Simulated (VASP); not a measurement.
# NaWO3 (Pm-3m) in VASP: single point with PBEsol

Aim: the single point of NaWO3 with PBEsol.

Everything below comes from runs of VASP 6.6.1. Logs are shortened: lines on timing, memory, paths and dates and some standing lists are left out, and cuts for length are marked.

**1. The cell of the first run**

It takes space group Pm-3m (No. 221, cubic). The conventional cell has a = 3.850 Å, b = 3.850 Å, c = 3.850 Å, α = 90.00°, β = 90.00°, γ = 90.00°. Within 3.6 Å of Na (site symmetry m-3m) lie 12 O at 2.72 Å and 8 W at 3.33 Å. Within 2.6 Å of W (site symmetry m-3m) lie 6 O at 1.93 Å. Within 2.6 Å of O (site symmetry 4/mmm) lie 2 W at 1.93 Å.

**2. Single point, PBEsol**

The input, INCAR:

```
SYSTEM = NaWO3
PREC = Accurate
ENCUT = 1130
EDIFF = 1E-6
ISMEAR = 0
SIGMA = 0.15
LREAL = .FALSE.
LASPH = .TRUE.
NELM = 120
ALGO = Normal
ISIF = 2
LWAVE = .FALSE.
LCHARG = .FALSE.
GGA = PS
NBANDS = 28
GGA_COMPAT = .FALSE.
```

The input, KPOINTS:

```
Automatic mesh
0
G
  14 14 14
  0 0 0
```

The input, POSCAR:

```
NaWO3
1.0
    3.8500000000      0.0000000000      0.0000000000
    0.0000000000      3.8500000000      0.0000000000
    0.0000000000      0.0000000000      3.8500000000
Na W O
1 1 3
Direct
    0.0000000000      0.0000000000      0.0000000000
    0.5000000000      0.5000000000      0.5000000000
    0.5000000000      0.5000000000      0.0000000000
    0.0000000000      0.5000000000      0.5000000000
    0.5000000000      0.0000000000      0.5000000000
```

Potentials or basis: VASP PAW PBE potentials, release 64 (Na_sv, W_sv, O).

Command:

```console
$ cat potpaw_PBE.64/Na_sv/POTCAR potpaw_PBE.64/W_sv/POTCAR potpaw_PBE.64/O/POTCAR > POTCAR
$ mpirun -np 1 vasp_std > vasp.out
```

OUTCAR:

```text
SYSTEM = NaWO3
   PREC = Accurate
   ENCUT = 1130
   EDIFF = 1E-6
   ISMEAR = 0
   LREAL = .FALSE.
   LASPH = .TRUE.
   NELM = 120
   ISIF = 2
   GGA = PS

 ion  position               nearest neighbor table
   1  0.000  0.000  0.000-
   2  0.500  0.500  0.500-   3 1.93   4 1.93   5 1.93   3 1.93   5 1.93   4 1.93
   3  0.500  0.500  0.000-   2 1.93   2 1.93
   4  0.000  0.500  0.500-   2 1.93   2 1.93
   5  0.500  0.000  0.500-   2 1.93   2 1.93

  LATTYP: Found a simple cubic cell.
 ALAT       =     3.8500000000

  Lattice vectors:

 A1 = (   3.8500000000,   0.0000000000,   0.0000000000)
 A2 = (   0.0000000000,   3.8500000000,   0.0000000000)
 A3 = (   0.0000000000,   0.0000000000,   3.8500000000)

Analysis of symmetry for initial positions (statically):
=====================================================================
 Subroutine PRICEL returns:
 Original cell was already a primitive cell.

 Routine SETGRP: Setting up the symmetry group for a
 simple cubic supercell.

 Subroutine GETGRP returns: Found 48 space group operations
 (whereof 48 operations were pure point group operations)
 out of a pool of 48 trial point group operations.

The static configuration has the point symmetry O_h .

Analysis of symmetry for dynamics (positions and initial velocities):
=====================================================================
 Subroutine PRICEL returns:
 Original cell was already a primitive cell.

 Routine SETGRP: Setting up the symmetry group for a
 simple cubic supercell.

 Subroutine GETGRP returns: Found 48 space group operations
 (whereof 48 operations were pure point group operations)
 out of a pool of 48 trial point group operations.

The dynamic configuration has the point symmetry O_h .

 Subroutine INISYM returns: Found 48 space group operations
 (whereof 48 operations are pure point group operations),
 and found     1 'primitive' translations

----------------------------------------------------------------------------------------

                                     Primitive cell

  volume of cell :      57.0666

  direct lattice vectors                    reciprocal lattice vectors
     3.850000000  0.000000000  0.000000000     0.259740260  0.000000000  0.000000000
     0.000000000  3.850000000  0.000000000     0.000000000  0.259740260  0.000000000
     0.000000000  0.000000000  3.850000000     0.000000000  0.000000000  0.259740260

  length of vectors
     3.850000000  3.850000000  3.850000000     0.259740260  0.259740260  0.259740260

  position of ions in fractional coordinates (direct lattice)
     0.000000000  0.000000000  0.000000000
     0.500000000  0.500000000  0.500000000
     0.500000000  0.500000000  0.000000000
     0.000000000  0.500000000  0.500000000
     0.500000000  0.000000000  0.500000000

  ion indices of the primitive-cell ions
   primitive index   ion index
                 1           1
                 2           2
                 3           3
                 4           4
                 5           5

----------------------------------------------------------------------------------------

 KPOINTS: Automatic mesh

Automatic generation of k-mesh.
 Grid dimensions read from file:
 generate k-points for:   14   14   14

 Generating k-lattice:

  Cartesian coordinates                     Fractional coordinates (reciprocal lattice)
     0.018552876  0.000000000  0.000000000     0.071428571  0.000000000  0.000000000
     0.000000000  0.018552876  0.000000000     0.000000000  0.071428571  0.000000000
     0.000000000  0.000000000  0.018552876     0.000000000  0.000000000  0.071428571

  Length of vectors
     0.018552876  0.018552876  0.018552876

  Shift w.r.t. Gamma in fractional coordinates (k-lattice)
     0.000000000  0.000000000  0.000000000

 Subroutine IBZKPT returns following result:
 ===========================================

 Found    120 irreducible k-points:

 Following reciprocal coordinates:
            Coordinates               Weight
  0.000000  0.000000  0.000000      1.000000
  0.071429  0.000000  0.000000      6.000000
  0.142857  0.000000  0.000000      6.000000
  0.214286  0.000000  0.000000      6.000000
  0.285714  0.000000  0.000000      6.000000
  0.357143  0.000000  0.000000      6.000000
[... 16 lines left out ...]
  0.285714  0.214286  0.000000     24.000000
  0.357143  0.214286  0.000000     24.000000
 [... further k-points ...]
   k-points           NKPTS =    120   k-points in BZ     NKDIM =    120   number of bands    NBANDS=     28
   number of dos      NEDOS =    301   number of ions     NIONS =      5
   total plane-waves  NPLWV =  74088
   dimension x,y,z NGX =    42 NGY =   42 NGZ =   42
   dimension x,y,z NGXF=    84 NGYF=   84 NGZF=   84
   ions per type =               1   1   3
   NGX,Y,Z   is equivalent  to a cutoff of  18.14, 18.14, 18.14 a.u.
   NGXF,Y,Z  is equivalent  to a cutoff of  36.27, 36.27, 36.27 a.u.
 SYSTEM =  NaWO3
   PREC   = accura    normal or accurate (medium, high low for compatibility)
   ISTART =      0    job   : 0-new  1-cont  2-samecut
   ICHARG =      2    charge: 1-file 2-atom 10-const
   ISPIN  =      1    spin polarized calculation?
   LNONCOLLINEAR =      F non collinear calculations
   LSORBIT =      F    spin-orbit coupling
   LASPH  =      T    aspherical Exc in radial PAW
   ENCUT  = 1130.0 eV  83.05 Ry    9.11 a.u.  10.55 10.55 10.55*2*pi/ulx,y,z
   NELM   =    120;   NELMIN=  2; NELMDL= -5     # of ELM steps
   EDIFF  = 0.1E-05   stopping-criterion for ELM
   LREAL  =      F    real-space projection
   EDIFFG = 0.1E-04   stopping-criterion for IOM
   NSW    =      0    number of steps for IOM
   IBRION =     -1    ionic relax: 0-MD 1-quasi-New 2-CG
   NFREE  =      0    steps in history (QN), initial steepest desc. (CG)
   ISIF   =      2    stress and relaxation
   ISYM   =      2    0-nonsym 1-usesym 2-fastsym
   POTIM  = 0.5000    time-step for ionic-motion
   TEBEG  =    0.0;   TEEND  =   0.0 temperature during run
   PSTRESS=    0.0 pullay stress
   NELECT =      41.0000    total number of electrons
   NUPDOWN=      -1.0000    fix difference up-down
   EMIN   =  10.00;   EMAX   =-10.00  energy-range for DOS
   EFERMI =   0.00;   METHOD = LEGACY
   ISMEAR =     0;   SIGMA  =   0.15  broadening in eV -4-tet -1-fermi 0-gaus
   EFERMI_NEDOS =   21; number of points for ismear=-14 and -15
   IALGO  =     38    algorithm
   IMIX   =      4    mixing-type and parameters
     AMIX     =   0.40;   BMIX     =  1.00
     AMIX_MAG =   1.60;   BMIX_MAG =  1.00
  volume/ion in A,a.u.               =      11.41        77.02
  Fermi-wavevector in a.u.,A,eV,Ry     =   1.466252  2.770815 29.251110  2.149896
  Thomas-Fermi vector in A             =   2.582012
   LORBIT       =      0    0 simple, 1 ext, 2 COOP (PROOUT), +10 PAW based schemes
   GGA     = PS    functional components
   LHFCALC =     F    Hartree Fock is set to
   AEXX    =    0.0000 exact exchange contribution
   IVDW    =     0    specifies the selected vdW correction
   LEPSILON=     F    determine dielectric tensor
   LRPA    =     F    only Hartree local field effects (RPA)
 non-spin polarized calculation
 Gauss-broadening in eV      SIGMA  =   0.15
  energy-cutoff  :     1130.00
  volume of cell :       57.07
 maximum number of plane-waves:      4950
   NGX = 21   NGY = 21   NGZ = 21

 number of electron      40.9999988 magnetization

 Free energy of the ion-electron system (eV)
  ---------------------------------------------------
  ext. energy  EPLUGINS =         0.00000000
  ---------------------------------------------------
  free energy    TOTEN  =       -41.63381392 eV

  energy without entropy =      -41.61875270  energy(sigma->0) =      -41.62628331

 E-fermi :   6.3848     XC(G=0): -11.0983

 val. band max:        6.3788954813   @ k =   0.2143   0.2143   0.0000
 cond. band min:       6.3879472409   @ k =   0.3571   0.2143   0.0714
 fundamental gap:      0.0090517597
 Fermi energy:         6.3848279197

 k-point     1 :       0.0000    0.0000    0.0000
  band No.  band energies     occupation
      1     -69.7248      2.00000
      2     -46.0262      2.00000
      3     -34.0324      2.00000
      4     -34.0324      2.00000
      5     -34.0324      2.00000
      6     -18.1118      2.00000
[... 20 lines left out ...]
     27      14.8344      0.00000
     28      14.8344      0.00000

 k-point     2 :       0.0714    0.0000    0.0000
  band No.  band energies     occupation
      1     -69.7248      2.00000
      2     -46.0262      2.00000
      3     -34.0363      2.00000
      4     -34.0322      2.00000
      5     -34.0322      2.00000
      6     -18.1140      2.00000
[... 20 lines left out ...]
     27      14.7767      0.00000
     28      14.9204      0.00000

 k-point     3 :       0.1429    0.0000    0.0000
  band No.  band energies     occupation
      1     -69.7247      2.00000
      2     -46.0261      2.00000
      3     -34.0475      2.00000
      4     -34.0317      2.00000
      5     -34.0317      2.00000
      6     -18.1200      2.00000
[... 20 lines left out ...]
     27      14.5964      0.00000
     28      15.1671      0.00000

 k-point     4 :       0.2143    0.0000    0.0000
  band No.  band energies     occupation
      1     -69.7246      2.00000
      2     -46.0261      2.00000
      3     -34.0634      2.00000
      4     -34.0310      2.00000
      5     -34.0310      2.00000
      6     -18.1288      2.00000
[... 578 lines left out ...]
     27      14.5699      0.00000
     28      15.2180      0.00000

 k-point    23 :       0.2857    0.2143    0.0000
  band No.  band energies     occupation
      1     -69.7242      2.00000
      2     -46.0258      2.00000
      3     -34.0797      2.00000
      4     -34.0612      2.00000
      5     -34.0288      2.00000
      6     -18.1342      2.00000
[... 20 lines left out ...]
     27      14.3567      0.00000
     28      15.3589      0.00000

 k-point    24 :       0.3571    0.2143    0.0000
  band No.  band energies     occupation
      1     -69.7241      2.00000
      2     -46.0257      2.00000
      3     -34.0955      2.00000
      4     -34.0605      2.00000
      5     -34.0281      2.00000
      6     -18.1403      2.00000
[... 20 lines left out ...]
     27      14.2405      0.00000
     28      15.6481      0.00000

 [... further k-points ...]

------------------------ aborting loop because EDIFF is reached ----------------------------------------

  FORCE on cell =-STRESS in cart. coord.  units (eV):
  Direction    XX          YY          ZZ          XY          YZ          ZX
  --------------------------------------------------------------------------------------
  -------------------------------------------------------------------------------------
  Total        2.1616591      2.1616591      2.1616591     -0.0000000      0.0000000     -0.0000000
  in kB       60.6897840     60.6897840     60.6897840     -0.0000000      0.0000000     -0.0000000
  external PRESSURE =      60.6897840 kB  Pullay stress =       0.0000000 kB

 VOLUME and BASIS-vectors are now :
 -----------------------------------------------------------------------------
  energy-cutoff  :     1130.00
  volume of cell :       57.07
      direct lattice vectors                 reciprocal lattice vectors
     3.850000000  0.000000000  0.000000000     0.259740260  0.000000000  0.000000000
     0.000000000  3.850000000  0.000000000     0.000000000  0.259740260  0.000000000
     0.000000000  0.000000000  3.850000000     0.000000000  0.000000000  0.259740260

 POSITION                                       TOTAL-FORCE (eV/Angst)
 -----------------------------------------------------------------------------------
      0.00000      0.00000      0.00000         0.000000      0.000000      0.000000
      1.92500      1.92500      1.92500         0.000000      0.000000      0.000000
      1.92500      1.92500      0.00000         0.000000      0.000000      0.000000
      0.00000      1.92500      1.92500         0.000000      0.000000      0.000000
      1.92500      0.00000      1.92500         0.000000      0.000000      0.000000
 -----------------------------------------------------------------------------------
    total drift:                                0.000000     -0.000000      0.000000

  FREE ENERGIE OF THE ION-ELECTRON SYSTEM (eV)
  ---------------------------------------------------
  free  energy   TOTEN  =       -41.6338139178 eV

  energy  without entropy=      -41.6187526955  energy(sigma->0) =      -41.62628331
```

Wall time 7.1 min (1 thread of Intel Xeon Platinum 8259CL at 2.50GHz (Skylake/Cascade Lake), shared host); peak memory 0.66 GiB.

Results:

```
Free energy            : -41.6338 eV
Pressure               : 6.1 GPa
Band gap on the k mesh : zero (an odd number of electrons rules out a gap without spin polarisation)
```

Caveat: the cell stands under pressure; the PAW data sets were made with another functional, which shifts forces and pressure a little; spin-orbit coupling is left out, which moves the levels of the heavy elements; an odd number of electrons without spin polarisation forces a metal; a magnetic or distorted state may lie lower.
